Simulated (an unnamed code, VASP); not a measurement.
**Cr2CoO4 (Fd-3m): VASP beside the unnamed code**

Wanted: the spread between two codes on one cell, functional and k mesh. The cell is taken from a series of runs on this material, whose earlier steps may have relaxed, scaled, displaced or heated it; both programs get it as it stands.

Method: plane waves, with VASP 6.6.1 beside it; PBEsol, DFT+U, in the unnamed code.

## Step 1: Set-up

The structure is cubic, space group Fd-3m (No. 227). The conventional cell has a = 8.347 Å, b = 8.347 Å, c = 8.347 Å, α = 90.00°, β = 90.00°, γ = 90.00°. Cr has 6 O at 2.00 Å nearest. Co has 4 O at 1.97 Å nearest. Nearest to O lie 1 Co at 1.97 Å and 3 Cr at 2.00 Å. Farther neighbours and most contacts between anions are not listed.

As a file:

```cif
data_structure
_symmetry_space_group_name_H-M 'P 1'
_symmetry_Int_Tables_number 1
_cell_length_a 5.9022
_cell_length_b 5.9022
_cell_length_c 5.9022
_cell_angle_alpha 60.000
_cell_angle_beta 60.000
_cell_angle_gamma 60.000
_cell_volume 145.39
loop_
_atom_site_label
_atom_site_type_symbol
_atom_site_fract_x
_atom_site_fract_y
_atom_site_fract_z
_atom_site_occupancy
Cr1 Cr 0.12496 0.12496 0.12496 1
Cr2 Cr 0.62502 0.12496 0.12496 1
Cr3 Cr 0.12496 0.12496 0.62502 1
Cr4 Cr 0.12496 0.62502 0.12496 1
Co5 Co 0.49994 0.49994 0.49994 1
Co6 Co 0.74997 0.74997 0.74997 1
O7 O 0.88631 0.34096 0.88631 1
O8 O 0.36361 0.36361 0.90895 1
O9 O 0.36361 0.36361 0.36361 1
O10 O 0.90895 0.36361 0.36361 1
O11 O 0.88631 0.88631 0.88631 1
O12 O 0.34096 0.88631 0.88631 1
O13 O 0.36361 0.90895 0.36361 1
O14 O 0.88631 0.88631 0.34096 1
```

## Step 2: unnamed code: relaxation of cell and atoms, PBEsol, DFT+U

The unnamed code runs on its PAW soft_1 files.

The relaxed volume is the usual yardstick between codes: in a stiff, nearly cubic crystal its relative difference is about their pressure difference at one cell divided by the bulk modulus.

input.yaml reads:

```yaml
crystal:
  lattice:
    - [0.0, 4.1734742, 4.1734742]
    - [4.1734742, 0.0, 4.1734742]
    - [4.1734742, 4.1734742, 0.0]
  atoms:
    - { symbol: Cr, position: [0.125, 0.125, 0.125], spin: 3.0 }
    - { symbol: Cr, position: [0.625, 0.125, 0.125], spin: -3.0 }
    - { symbol: Cr, position: [0.125, 0.125, 0.625], spin: 3.0 }
    - { symbol: Cr, position: [0.125, 0.625, 0.125], spin: -3.0 }
    - { symbol: Co, position: [0.5, 0.5, 0.5], spin: 3.0 }
    - { symbol: Co, position: [0.75, 0.75, 0.75], spin: -3.0 }
    - { symbol: O, position: [0.88633502, 0.34099493, 0.88633502] }
    - { symbol: O, position: [0.36366498, 0.36366498, 0.90900507] }
    - { symbol: O, position: [0.36366498, 0.36366498, 0.36366498] }
    - { symbol: O, position: [0.90900507, 0.36366498, 0.36366498] }
    - { symbol: O, position: [0.88633502, 0.88633502, 0.88633502] }
    - { symbol: O, position: [0.34099493, 0.88633502, 0.88633502] }
    - { symbol: O, position: [0.36366498, 0.90900507, 0.36366498] }
    - { symbol: O, position: [0.88633502, 0.88633502, 0.34099493] }
magnetization:
  spin_polarized: true
  initial_magnetization: 0
  spin_locking: { lock_magnetization: hard }
basis:
  ecutwfc: 420
  xc_grid: 2
hamiltonian:
  xc: pbesol
  hubbard:
    sites:
      - { species: Cr, l: d, u_eff: 4.0 }
      - { species: Co, l: d, u_eff: 4.0 }
    projectors: ortho-atomic
  pseudopotentials: { kind: paw, paw: { folder: soft_1 }, xc_functional: pbe }
kpoints:
  mp_grid: { grid: [6, 6, 6] }
scf:
  occupations: { method: fixed }
  max_iter: 100
relax:
  f_tol: 0.005
  max_steps: 60
  cell: {}
output:
  forces: true
  stress: true
checkpoint:
  write: "../cell.run"
  compress: false
  write_wavefunctions: false
  write_every: 100000
```

Command:

```console
$ dft run input.yaml --threads 32 --pin off --max-ram 84787MiB --backend cuda --events-out ev --progress --plain --runs-dir out --max-vram 78GiB
```

Numbers of over 12 decimals in the logs are rounded to 6 here.

Output:

```text
Engine: dft, aarch64-unknown-linux-gnu
Pseudopotentials: kind: paw
Pseudopotential: Cr, paw, valence charge 14, recommended cutoff 420 eV (normal), soft_1/Cr.paw
Pseudopotential: Co, paw, valence charge 17, recommended cutoff 420 eV (normal), soft_1/Co.paw
Pseudopotential: O, paw, valence charge 6, recommended cutoff 420 eV (normal), soft_1/O.paw
Functional definition: PBEsol
  exchange = pbesol_x
  correlation = pbesol_c
[...]
Crystal: 14 atoms, lattice volume = 145.386 Å³
Basis set: ecut = 420 eV, 2741 PW (Γ), exchange–correlation on 80×80×80 points (8 copies of the dense FFT grid, shifted against one another)
Bands: 83, of which v1, the nominal top of the filled ones, is band 69 counted from 1 (68 counted from 0)
Symmetry: 4 space group operations
Space group: Imm2 (ITA 44), of the structure as read, at distance tolerance 5.3e-5 Å
Magnetic group: BNS 109.242 (UNI 902), of the structure as read, at distance tolerance 5.3e-5 Å
k-points: 46 of 216 (time reversal used)
Non-local potential: Cr, projectors of the file, l = 0: 3, l = 1: 2, l = 2: 3, l = 3: 1
Non-local potential: Co, projectors of the file, l = 0: 3, l = 1: 2, l = 2: 3, l = 3: 1
Non-local potential: O, projectors of the file, l = 0: 2, l = 1: 2, l = 2: 1
PAW form: soft (Blöchl's): semilocal exchange-correlation on the pseudo side does not see the compensation charge
PAW frozen core: Cr, regenerated for the run's functional, and the local potential with it (the file was generated under x = pbe(κ = 0.804, μ = 0.219515), c = pbe(β = 0.066725))
PAW frozen core: Co, regenerated for the run's functional, and the local potential with it (the file was generated under x = pbe(κ = 0.804, μ = 0.219515), c = pbe(β = 0.066725))
PAW frozen core: O, regenerated for the run's functional, and the local potential with it (the file was generated under x = pbe(κ = 0.804, μ = 0.219515), c = pbe(β = 0.066725))
PAW one-centre angular grid: Cr, 590 points (default); XC on 64 Gauss nodes
PAW one-centre angular grid: Co, 590 points (default); XC on 64 Gauss nodes
PAW one-centre angular grid: O, 110 points (default); XC on 64 Gauss nodes
Initial density: superposition of atomic densities (chi_scale 0.1, normalization cell, long waves kept (reshape's long-wave potential 0.00 eV rms))
Starting moments: Σ|m| = 18 μB on 6 of 14 sites
Starting magnetic order: altermagnet, d-wave, planar spin-momentum locking; spin-degenerate planes through Γ normal to [1 -1 -1], [1 -1 1] of the run's lattice
Initial wavefunctions: pseudopotential atomic-orbital guess
[...]
Functional: x = pbesol(κ = 0.804, μ = 0.123457), c = pbesol(β = 0.046)
SCF iter   1: F=—  HF=-28060.025662 eV  |Δ(HF+E_count)|=         —  Δρ=2.38e-1 (↑2.38e-1 ↓2.38e-1)  dr2=2.05e2  dr2_m=2.96e1  M=0.000 μB ∫|m|=10.358 μB  Hψ=20914
preconditioner: auto → Resta (q_TF=auto, 2.705 Å⁻¹)  ε∞=10.5  [insulator: Δε(μ)=0.015 eV  Ē_g=9.475 eV  n_scr=58 (ndim 8)  ℏωp=29.2 eV  f_vac=0.000  ε∞_Penn≈10.5]
spin=Collinear: Resta preconditioning applied to the charge; magnetization (m = ρ↑ − ρ↓) channel mixes plain (no charge-response kernel on spin).
SCF iter   2: F=—  HF=-28067.982575 eV  |Δ(HF+E_count)|=    7.96e0  Δρ=2.26e-1 (↑2.26e-1 ↓2.26e-1)  dr2=2.30e2  dr2_m=1.61e1  M=0.000 μB ∫|m|=23.490 μB  Hψ=17187
[...]
SCF iter  18: F=-28060.793945 eV  HF=-28060.793945 eV  |Δ(HF+E_count)|=   1.18e-8  Δρ=2.65e-6 (↑2.65e-6 ↓2.59e-6)  dr2=2.26e-8  dr2_m=1.30e-9  M=0.000 μB ∫|m|=18.153 μB  Hψ=25996
SCF 1 converged in 18 iterations: F = -28060.793945 eV  dr2 = 2.26e-8
  greatest PAW one-centre occupation: 1.003 electrons in one spin orbital (limit 2), on the Co atom at site 4 (counted from 0), in its partial waves of l = 1
relax step   1: F+E_penalty+E_count = -28060.79394544 eV  Δ(F+E_penalty+E_count) = +0.000e0 eV  max|allowed force component| = 6.537e-2 eV/Å  Δτ_max = 0.0000 Å  P = +0.232 GPa  Ω = 145.386 Å³  (18 SCF iters, dr2 threshold 1.00e-7 eV, accepted)
[...]
Crystal: 14 atoms, lattice volume = 145.498 Å³
Basis set: ecut = 420 eV, 2757 PW (Γ), exchange–correlation on 80×80×80 points (8 copies of the dense FFT grid, shifted against one another)
[...]
SCF 2 converged in 6 iterations: F = -28060.796210 eV  dr2 = 1.47e-7
[...]
SCF 3 converged in 8 iterations: F = -28060.797571 eV  dr2 = 6.00e-8
[...]
SCF 4 converged in 7 iterations: F = -28060.797769 eV  dr2 = 5.43e-9
[...]
SCF 5 converged in 9 iterations: F = -28060.797465 eV  dr2 = 3.00e-9
[...]
SCF 6 converged in 11 iterations: F = -28060.797768 eV  dr2 = 3.75e-11
[...]
SCF 7 converged in 7 iterations: F = -28060.797776 eV  dr2 = 7.59e-11
[...]
SCF 8 converged in 7 iterations: F = -28060.797774 eV  dr2 = 1.46e-11
[...]
SCF 9 converged in 6 iterations: F = -28060.798147 eV  dr2 = 2.62e-11
[...]
SCF converged after 6 iterations
[...]
SCF iter  19: F=-28060.798147 eV  HF=-28060.798147 eV  |Δ(HF+E_count)|=   1.05e-8  Δρ=1.07e-6 (↑9.35e-7 ↓1.07e-6)  dr2=3.92e-9  dr2_m=2.85e-10  M=0.000 μB ∫|m|=18.153 μB  Hψ=20696
SCF 1 converged in 19 iterations: F = -28060.798147 eV  dr2 = 3.92e-9
a single-point calculation of the run's input, under the relaxation's own `scf.mixing.negative_modes` where the relaxation goes by `scf.lower_state_search: light` itself or types `scf.max_iter`, was made at the relaxed geometry, from the atoms, in 19 SCF iterations in all. It converged +0.0 meV from the relaxation's final energy, with moments (2.46, -2.46, 2.46, -2.46, 2.45, -2.45, -0.05, 0.05, 0.05, 0.02, -0.02, -0.
SCF converged after 6 iterations
Stability checked in part: among states of this total moment the steps that led to this state did not find it unstable. No probe was made; neither looks for a lower state of another moment (fixed_total_moment; see scf.lower_state_search)
Magnetization: 0.0000 μB (69.0000 up, 69.0000 down)
Absolute magnetization: 18.1827 μB (∫|ρ↑−ρ↓|, with the PAW one-centre terms)
Spin contamination: 8.9718 ħ² per cell (⟨S²⟩ above its minimum at these occupations)
Per-site moments (μB) at R_I (Å): [(2.459876, 0.822629), (-2.459876, 0.822629), (2.459876, 0.822629), (-2.459876, 0.822629), (2.449407, 0.812815), (-2.449407, 0.812815), (-0.046406, 0.812815), (0.046406, 0.812815), (0.046406, 0.812815), (0
Free energy (F): -28060.798147 eV
Harris-Foulkes:  -28060.798147 eV  (|F-HF|=5.82e-11)
Internal energy: -28060.798147 eV  (E = F + TS)
E sigma→0 (E₀):  -28060.798147 eV
Fermi energy:    10.410969 (↑ 10.410969, ↓ 10.410968) eV
--- Per-component energies (eV) ---
  E_band       = -1699.075253
  E_kinetic    = 3109.769197
  E_local      = -15076.259332  (includes V_loc(G=0)·N_el)
  E_nonlocal   = 1494.585873
  E_hartree    = 6443.135353
  E_xc         = -1196.176845
  E_vxc        = -1533.505775  (∫ρ·V_xc dr)
  E_hubbard    = 9.992636  (on-site DFT+U / exact-exchange correction)
  E_vhub       = -44.116060  (the Hubbard potential's part of the band-sum identity)
  E_paw        = -9104.995884  (= ΣΔE_a)
  E_vpaw       = -2535.829766  (= ΣTr[D̂ρ^β])
  E_aug_tail   = 0.009402  (compensation charges beyond the density's cutoff)
  E_ewald      = -13742.157688
  E_core_change = 1.299142  (= ΣΔE_core)
  E_smearing   = -0.000000  (= −TS)
  E_closure    = 0.000000  (closes the sum)
  Σ components = -28060.798147   (vs F -28060.798147, Δ=0.00e0)
--- Forces (eV/Å), atoms counted from 1 ---
  atom   1  Cr     0.00002743     0.00002743     0.00002157
  atom   2  Cr    -0.00003807     0.00003807     0.00002963
  atom   3  Cr    -0.00002743    -0.00002743     0.00002157
  atom   4  Cr     0.00003807    -0.00003807     0.00002963
  atom   5  Co     0.00000000    -0.00000000    -0.00004183
  atom   6  Co     0.00000000     0.00000000    -0.00004215
  [... 8 more lines of this table ...]
  max |Σ_I F_I| component: 1.01e-6 eV/Å
--- Stress (GPa, compression-positive) ---
        0.023256      -0.000001       0.000000
       -0.000001       0.023256       0.000000
        0.000000       0.000000      -0.024458
  P = ⅓ Tr σ = 0.0074 GPa (0.074 kbar)
--- Band table (eV; the first three rows and the last of 92) ---
  k-point 0 ↑: bands = ["-85.0711", "-81.9470", "-61.4772", "-61.4659", "-58.4546", "-58.4424", "-48.5072", "-48.4945", "-48.4408", "-45.4354", "-45.4332", "-45.4008", "-33.0540", "-32.9674", "-32.912
  k-point 1 ↑: bands = ["-85.0711", "-81.9470", "-61.4765", "-61.4666", "-58.4545", "-58.4421", "-48.5073", "-48.4945", "-48.4408", "-45.4354", "-45.4333", "-45.4008", "-33.0465", "-32.9708", "-32.910
  k-point 2 ↑: bands = ["-85.0711", "-81.9470", "-61.4746", "-61.4686", "-58.4542", "-58.4416", "-48.5074", "-48.4946", "-48.4408", "-45.4354", "-45.4333", "-45.4010", "-33.0269", "-32.9822", "-32.905
  k-point 45 ↓: bands = ["-85.0710", "-81.9469", "-61.4788", "-61.4682", "-58.4530", "-58.4405", "-48.5075", "-48.4946", "-48.4406", "-45.4353", "-45.4334", "-45.4011", "-33.0481", "-32.9639", "-32.91
--- Relaxed structure (8 steps of the walk, 7 accepted, 1 SCFs on fresh bases) ---
  F+E_penalty+E_count = -28060.79814691 eV   max|allowed force component| = 5.511e-5 eV/Å   (the final SCF, on the basis selected at the relaxed cell)
  cell:  # Å, volume = 145.5527 Å³
    - [2.6300778434797964e-8, 4.186297, 4.152696]
    - [4.186297, 2.6300778434797964e-8, 4.152696]
    - [4.186298, 4.186298, 0]
  atoms:
    - { symbol: Cr, position: [0.124875, 0.124875, 0.124844] }
    - { symbol: Cr, position: [0.624595, 0.125156, 0.125125] }
    - { symbol: Cr, position: [0.124875, 0.124875, 0.625405] }
    - { symbol: Cr, position: [0.125156, 0.624595, 0.125125] }
    - { symbol: Co, position: [0.499545, 0.499545, 0.500455] }
    - { symbol: Co, position: [0.749545, 0.749545, 0.750455] }
  [... 8 more lines of this table ...]
```

Elapsed: 51 s, on 1 × NVIDIA GB200 (shared by up to 2 runs) with 32 threads of Arm Neoverse V2, shared host; peak memory 1.3 GiB.

In the SCF lines HF is the Harris–Foulkes energy and dr2 the Hartree energy of the density residual, in eV; the loop may stop once dr2 is under the threshold and the program's other checks hold. Hψ counts applications of the Hamiltonian.

(Continued in part 2 of 2.)

[Lines on the potential files, build, host, timing and source positions are cut from VASP's logs without a mark.]

[Logs are printed without paths, hosts, clocks, repeated set-up lines and the standing remarks that a program may print on its own settings, such as how far it seeks lower states.]

[Hosts, paths, dates, database ids (printed as entryN), source tags and the programs' standing remarks are cut or masked in the printed files.]

[VASP runs that did not converge can be left out without a line of their own.]
